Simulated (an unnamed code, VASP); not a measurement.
CsMg3: VASP beside the unnamed code

Contents of INCAR:

```
ALGO = Normal ; EDIFF = 1E-7
ENCUT = 520 ; GGA = PE
ISIF = 2 ; ISMEAR = -1
LASPH = True ; LCHARG = True
LELF = True ; LREAL = False
LVHAR = True ; LWAVE = False
NELM = 60 ; PREC = Accurate
SIGMA = 0.05
```

KPOINTS

```
k-points
0
Gamma
  5 5 3
```

The input POSCAR:

```
CsMg3
1.0
    3.7901300400      0.0000000000      0.0000000000
    0.0000000000      4.9497645700      0.0000000000
    0.0000000000      0.0000000000      8.4345170000
Cs Mg
1 3
Direct
    0.5000000000      0.0000000000      0.1375930000
    0.5000000000      0.5000000000      0.7490380000
    0.0000000000      0.5000000000      0.4491800000
    0.0000000000      0.0000000000      0.6641890000
```

input.yaml

```yaml
crystal:
  lattice:
    - [3.79013004, 0.0, 0.0]
    - [0.0, 4.94976457, 0.0]
    - [0.0, 0.0, 8.434517]
  atoms:
    - { symbol: Cs, position: [0.5, 0.0, 0.137593] }
    - { symbol: Mg, position: [0.5, 0.5, 0.749038] }
    - { symbol: Mg, position: [0.0, 0.5, 0.44918] }
    - { symbol: Mg, position: [0.0, 0.0, 0.664189] }
hamiltonian:
  xc: pbe
  pseudopotentials: { kind: paw }
kpoints:
  mp_grid: { grid: [5, 5, 3] }
scf:
  occupations: { method: fermi_dirac, width: 0.05 }
output:
  forces: true
  stress: true
  eigenvalues: true
  write_density: true
  write_potential: true
  elf: true
  volumetric_format: npy
```

Change from the starting cell: strain = 0.01.

Alike in both runs: task single point; functional PBE; k mesh 5 × 5 × 3; occupations fermi-dirac, width 0.05 eV; no spin polarisation.

|  | VASP | unnamed code |
| --- | --- | --- |
| version | VASP 6.6.1 | unnamed code |
| potentials or method | VASP PAW PBE potentials, release 64 (Cs_sv, Mg) | unnamed-code PAW |
| plane-wave cutoff (eV) | 520 | 420 |
| valence electrons in the cell | 15 | 39 |

```csv
,VASP,unnamed code,unnamed code less VASP
gap on the k mesh at the Fermi level (eV),none,none,-
pressure (GPa),-0.3,-0.3,+0.03
largest component of the traceless stress (GPa),0.93,0.94,+0.006
rms of the force components (eV/Å),0.032,0.031,-0.0018
```

Atom by atom the forces differ by 0.003 eV/Å (rms over components). A gap of «none» marks a metal or a gap that the smearing closes. With one functional, cell and mesh, what is left measures potentials, basis and numerics. The two sets of potentials don't hold the same shells in valence.

Spin-orbit coupling is left out, which matters for the levels of Cs.

How long it took:

- unnamed code: 5.4 s of wall time on 2 threads of an Arm Neoverse V1, started by `dft run input.yaml --threads 2 --pin off --max-ram 5632MiB --backend cpu --events-out ev --progress --plain --runs-dir out`.

Each time is that of a single run on a shared host, so it is rough. A time includes anything else that the run computed. The unnamed code was a development build. These times show the scale of the cost.
